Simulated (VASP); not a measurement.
# CdTe (P1) in VASP: single point with LDA

Aim: the single point of CdTe with LDA.

All numbers are computed with VASP 6.6.1; they aren't measurements. Logs are shortened: lines on timing, memory, paths and dates and some standing lists are left out, and cuts for length are marked.

**1. The cell of the first run**

The typed cell holds 16 atoms: a = 9.167 Å, b = 9.167 Å, c = 9.167 Å, α = 60.00°, β = 60.00°, γ = 60.00°.

**2. Single point, LDA**

INCAR reads:

```
  ALGO = Normal
  EDIFF = 1E-6
  ENCUT = 520
  ISIF = 2
  ISMEAR = 0
  LASPH = T
  LCHARG = F
  LREAL = Auto
  LWAVE = F
  NBANDS = 86
  NELM = 100
  PREC = Accurate
  SIGMA = 0.01
```

KPOINTS reads:

```
k-points
0
Gamma
  2 2 2
```

POSCAR reads:

```
CdTe
1.0
    0.0000000000      6.4820000000      6.4820000000
    6.4820000000      0.0000000000      6.4820000000
    6.4820000000      6.4820000000      0.0000000000
Cd Te
8 8
Direct
   -0.0049031576     -0.0006339722     -0.0012217567
    0.5005349601      0.0026292175      0.0027366318
   -0.0062272397      0.5009505192      0.0020978182
    0.4980080433      0.4977118475     -0.0050819081
    0.0038338906      0.0006309171      0.5038310208
    0.4993579200      0.0050429358      0.5059904145
    0.0022466131      0.5049581101      0.4995759227
    0.5124082544      0.4829909957      0.5038486224
    0.3706454990      0.3756198231      0.3767695447
    0.8828613870      0.3744260820      0.3646069369
    0.3796291261      0.8656968318      0.3819670625
    0.8741841155      0.8827498844      0.3757179385
    0.3725837747      0.3746392482      0.8798808272
    0.8749497019      0.3762696300      0.8679847435
    0.3730226542      0.8769671405      0.8785275638
    0.8674903783      0.8786701055      0.8641702001
```

Potentials or basis: VASP PAW LDA potentials, release 64 (Cd, Te).

The run is started by

```bash
cat potpaw_LDA.64/Cd/POTCAR potpaw_LDA.64/Te/POTCAR > POTCAR
mpirun -np 1 vasp_std > vasp.out
```

OUTCAR:

```text
EDIFF = 1E-6
   ENCUT = 520
   ISIF = 2
   ISMEAR = 0
   LASPH = T
   LREAL = Auto
   NELM = 100
   PREC = Accurate

 ion  position               nearest neighbor table
   1  0.995  0.999  0.999-  14 2.82  12 2.82  15 2.83  16 2.87
   2  0.501  0.003  0.003-  16 2.75  13 2.78  15 2.82  11 2.84
   3  0.994  0.501  0.002-  10 2.71  14 2.83  16 2.83  13 2.84
   4  0.498  0.498  0.995-  13 2.72  14 2.82  15 2.84   9 2.86
   5  0.004  0.001  0.504-  16 2.70  10 2.80  12 2.81  11 2.81
   6  0.499  0.005  0.506-   9 2.78  15 2.79  12 2.81  11 2.87
[... 8 lines left out ...]
  15  0.373  0.877  0.879-   6 2.79   2 2.82   1 2.83   4 2.84
  16  0.867  0.879  0.864-   5 2.70   2 2.75   3 2.83   1 2.87

  LATTYP: Found a face centered cubic cell.
 ALAT       =    12.9640000000

  Lattice vectors:

 A1 = (   0.0000000000,   6.4820000000,   6.4820000000)
 A2 = (   6.4820000000,   0.0000000000,   6.4820000000)
 A3 = (   6.4820000000,   6.4820000000,   0.0000000000)

Analysis of symmetry for initial positions (statically):
=====================================================================
 Subroutine PRICEL returns:
 Original cell was already a primitive cell.

 Routine SETGRP: Setting up the symmetry group for a
 face centered cubic supercell.

 Subroutine GETGRP returns: Found  1 space group operations
 (whereof  1 operations were pure point group operations)
 out of a pool of 48 trial point group operations.

The static configuration has the point symmetry C_1 .

Analysis of symmetry for dynamics (positions and initial velocities):
=====================================================================
 Subroutine PRICEL returns:
 Original cell was already a primitive cell.

 Routine SETGRP: Setting up the symmetry group for a
 face centered cubic supercell.

 Subroutine GETGRP returns: Found  1 space group operations
 (whereof  1 operations were pure point group operations)
 out of a pool of 48 trial point group operations.

The dynamic configuration has the point symmetry C_1 .

 Subroutine INISYM returns: Found  1 space group operations
 (whereof  1 operations are pure point group operations),
 and found     1 'primitive' translations

----------------------------------------------------------------------------------------

                                     Primitive cell

  volume of cell :     544.6996

  direct lattice vectors                    reciprocal lattice vectors
     0.000000000  6.482000000  6.482000000    -0.077136686  0.077136686  0.077136686
     6.482000000  0.000000000  6.482000000     0.077136686 -0.077136686  0.077136686
     6.482000000  6.482000000  0.000000000     0.077136686  0.077136686 -0.077136686

  length of vectors
     9.166932311  9.166932311  9.166932311     0.133604660  0.133604660  0.133604660

  position of ions in fractional coordinates (direct lattice)
     0.995096842  0.999366028  0.998778243
     0.500534960  0.002629218  0.002736632
     0.993772760  0.500950519  0.002097818
     0.498008043  0.497711847  0.994918092
     0.003833891  0.000630917  0.503831021
     0.499357920  0.005042936  0.505990414
[... 8 lines left out ...]
     0.373022654  0.876967140  0.878527564
     0.867490378  0.878670105  0.864170200

  ion indices of the primitive-cell ions
   primitive index   ion index
                 1           1
                 2           2
                 3           3
                 4           4
                 5           5
                 6           6
[... 8 lines left out ...]
                15          15
                16          16

----------------------------------------------------------------------------------------

 KPOINTS: k-points

Automatic generation of k-mesh.
 Grid dimensions read from file:
 generate k-points for:    2    2    2

 Generating k-lattice:

  Cartesian coordinates                     Fractional coordinates (reciprocal lattice)
    -0.038568343  0.038568343  0.038568343     0.500000000  0.000000000  0.000000000
     0.038568343 -0.038568343  0.038568343     0.000000000  0.500000000  0.000000000
     0.038568343  0.038568343 -0.038568343     0.000000000  0.000000000  0.500000000

  Length of vectors
     0.066802330  0.066802330  0.066802330

  Shift w.r.t. Gamma in fractional coordinates (k-lattice)
     0.000000000  0.000000000  0.000000000

 Subroutine IBZKPT returns following result:
 ===========================================

 Found      8 irreducible k-points:

 Following reciprocal coordinates:
            Coordinates               Weight
  0.000000  0.000000  0.000000      1.000000
  0.500000  0.000000  0.000000      1.000000
  0.000000  0.500000  0.000000      1.000000
  0.000000  0.000000  0.500000      1.000000
  0.500000  0.500000  0.500000      1.000000
  0.500000  0.500000  0.000000      1.000000
  0.000000  0.500000  0.500000      1.000000
  0.500000  0.000000  0.500000      1.000000
   k-points           NKPTS =      8   k-points in BZ     NKDIM =      8   number of bands    NBANDS=     86
   number of dos      NEDOS =    301   number of ions     NIONS =     16
   total plane-waves  NPLWV = 343000
   dimension x,y,z NGX =    70 NGY =   70 NGZ =   70
   dimension x,y,z NGXF=   140 NGYF=  140 NGZF=  140
   ions per type =               8   8
   NGX,Y,Z   is equivalent  to a cutoff of  12.69, 12.69, 12.69 a.u.
   NGXF,Y,Z  is equivalent  to a cutoff of  25.39, 25.39, 25.39 a.u.
 SYSTEM =  unknown system
   PREC   = accura    normal or accurate (medium, high low for compatibility)
   ISTART =      0    job   : 0-new  1-cont  2-samecut
   ICHARG =      2    charge: 1-file 2-atom 10-const
   ISPIN  =      1    spin polarized calculation?
   LNONCOLLINEAR =      F non collinear calculations
   LSORBIT =      F    spin-orbit coupling
   LASPH  =      T    aspherical Exc in radial PAW
   ENCUT  =  520.0 eV  38.22 Ry    6.18 a.u.  17.04 17.04 17.04*2*pi/ulx,y,z
   NELM   =    100;   NELMIN=  2; NELMDL= -5     # of ELM steps
   EDIFF  = 0.1E-05   stopping-criterion for ELM
   LREAL  =      T    real-space projection
   EDIFFG = 0.1E-04   stopping-criterion for IOM
   NSW    =      0    number of steps for IOM
   IBRION =     -1    ionic relax: 0-MD 1-quasi-New 2-CG
   NFREE  =      0    steps in history (QN), initial steepest desc. (CG)
   ISIF   =      2    stress and relaxation
   ISYM   =      2    0-nonsym 1-usesym 2-fastsym
   POTIM  = 0.5000    time-step for ionic-motion
   TEBEG  =    0.0;   TEEND  =   0.0 temperature during run
   PSTRESS=    0.0 pullay stress
   NELECT =     144.0000    total number of electrons
   NUPDOWN=      -1.0000    fix difference up-down
   EMIN   =  10.00;   EMAX   =-10.00  energy-range for DOS
   EFERMI =   0.00;   METHOD = LEGACY
   ISMEAR =     0;   SIGMA  =   0.01  broadening in eV -4-tet -1-fermi 0-gaus
   EFERMI_NEDOS =   21; number of points for ismear=-14 and -15
   IALGO  =     38    algorithm
   IMIX   =      4    mixing-type and parameters
     AMIX     =   0.40;   BMIX     =  1.00
     AMIX_MAG =   1.60;   BMIX_MAG =  1.00
  volume/ion in A,a.u.               =      34.04       229.74
  Fermi-wavevector in a.u.,A,eV,Ry     =   1.050695  1.985526 15.020285  1.103960
  Thomas-Fermi vector in A             =   2.185708
   LORBIT       =      0    0 simple, 1 ext, 2 COOP (PROOUT), +10 PAW based schemes
   GGA     = CA    functional components
   LHFCALC =     F    Hartree Fock is set to
   AEXX    =    0.0000 exact exchange contribution
   IVDW    =     0    specifies the selected vdW correction
   LEPSILON=     F    determine dielectric tensor
   LRPA    =     F    only Hartree local field effects (RPA)
 non-spin polarized calculation
 Gauss-broadening in eV      SIGMA  =   0.01
  energy-cutoff  :      520.00
  volume of cell :      544.70
 maximum number of plane-waves:     14684
 NGX is ok and might be reduce to    70
   NGX = 35   NGY = 35   NGZ = 35

 number of electron     144.0000000 magnetization

 Free energy of the ion-electron system (eV)
  ---------------------------------------------------
  ext. energy  EPLUGINS =         0.00000000
  ---------------------------------------------------
  free energy    TOTEN  =       -47.65439247 eV

  energy without entropy =      -47.65439247  energy(sigma->0) =      -47.65439247

 E-fermi :   2.2611     XC(G=0):  -8.9377

 val. band max:        2.2041516521   @ k =   0.0000   0.0000   0.0000
 cond. band min:       2.7071202726   @ k =   0.0000   0.0000   0.0000
 fundamental gap:      0.5029686205
 Fermi energy:         2.2611400811

 k-point     1 :       0.0000    0.0000    0.0000
  band No.  band energies     occupation
      1      -9.0873      2.00000
      2      -8.7454      2.00000
      3      -8.7175      2.00000
      4      -8.6879      2.00000
      5      -8.6140      2.00000
      6      -8.5413      2.00000
[... 76 lines left out ...]
     83       4.7877      0.00000
     84       6.6378      0.00000

 k-point     2 :       0.5000    0.0000    0.0000
  band No.  band energies     occupation
      1      -8.9262      2.00000
      2      -8.8597      2.00000
      3      -8.7096      2.00000
      4      -8.6540      2.00000
      5      -8.6360      2.00000
      6      -8.5475      2.00000
[... 511 lines left out ...]
     83       6.6908      0.00000
     84       6.7187      0.00000

 k-point     8 :       0.5000    0.0000    0.5000
  band No.  band energies     occupation
      1      -8.8621      2.00000
      2      -8.8336      2.00000
      3      -8.7222      2.00000
      4      -8.7165      2.00000
      5      -8.6228      2.00000
      6      -8.6130      2.00000
[... 76 lines left out ...]
     83       6.7004      0.00000
     84       6.7286      0.00000
 [bands above 84 left out]

------------------------ aborting loop because EDIFF is reached ----------------------------------------

  FORCE on cell =-STRESS in cart. coord.  units (eV):
  Direction    XX          YY          ZZ          XY          YZ          ZX
  --------------------------------------------------------------------------------------
  -------------------------------------------------------------------------------------
  Total       -3.1241508     -3.1815183     -2.9951776      0.1951335     -0.4307496     -1.1691422
  in kB       -9.1893648     -9.3581055     -8.8100035      0.5739650     -1.2670053     -3.4389101
  external PRESSURE =      -9.1191579 kB  Pullay stress =       0.0000000 kB

 VOLUME and BASIS-vectors are now :
 -----------------------------------------------------------------------------
  energy-cutoff  :      520.00
  volume of cell :      544.70
      direct lattice vectors                 reciprocal lattice vectors
     0.000000000  6.482000000  6.482000000    -0.077136686  0.077136686  0.077136686
     6.482000000  0.000000000  6.482000000     0.077136686 -0.077136686  0.077136686
     6.482000000  6.482000000  0.000000000     0.077136686  0.077136686 -0.077136686

 POSITION                                       TOTAL-FORCE (eV/Angst)
 -----------------------------------------------------------------------------------
     12.95197     12.92430     12.92811        -0.071042     -0.003633     -0.021592
      0.03478      3.26221      3.26151         0.151871     -0.019680     -0.345015
      3.26076      6.45523      9.68880        -0.273250     -0.278376      0.222578
      9.67523      9.67715      6.45426         0.325133      0.236086      0.249032
      3.26992      3.29068      0.02894        -0.393956     -0.195805      0.304642
      3.31252      6.51667      3.26953        -0.221540     -0.075223     -0.187801
[... 8 lines left out ...]
     11.37912      8.11255      8.10243         0.012461      0.024063     -0.167618
     11.29709     11.22462     11.31861         0.287509      0.691510     -0.039471
 -----------------------------------------------------------------------------------
    total drift:                                0.000793      0.005310      0.004047

  FREE ENERGIE OF THE ION-ELECTRON SYSTEM (eV)
  ---------------------------------------------------
  free  energy   TOTEN  =       -47.6543924709 eV

  energy  without entropy=      -47.6543924709  energy(sigma->0) =      -47.65439247
```

Wall time 14 min (1 thread of Intel Xeon Platinum 8259CL at 2.50GHz (Skylake/Cascade Lake), shared host); peak memory 0.64 GiB.

Results:

```yaml
Free_energy: -47.6544 eV
Pressure: -0.9 GPa
Largest_force: 0.750 eV/Å
Band_gap_on_the_k_mesh: 0.50 eV
```

Forces on the atoms (eV/Å):
```
Cd  -0.071 -0.004 -0.022
Cd   0.152 -0.020 -0.345
Cd  -0.273 -0.278  0.223
Cd   0.325  0.236  0.249
Cd  -0.394 -0.196  0.305
Cd  -0.222 -0.075 -0.188
Cd  -0.020 -0.341 -0.035
Cd   0.181 -0.229  0.027
Te  -0.136  0.033  0.317
Te   0.394  0.368 -0.072
Te  -0.006  0.050  0.132
Te  -0.208 -0.071 -0.070
Te  -0.192 -0.322 -0.145
Te   0.169  0.133 -0.169
Te   0.012  0.024 -0.168
Te   0.288  0.692 -0.039
```

Caveat: spin-orbit coupling is left out, which moves the levels of the heavy elements.
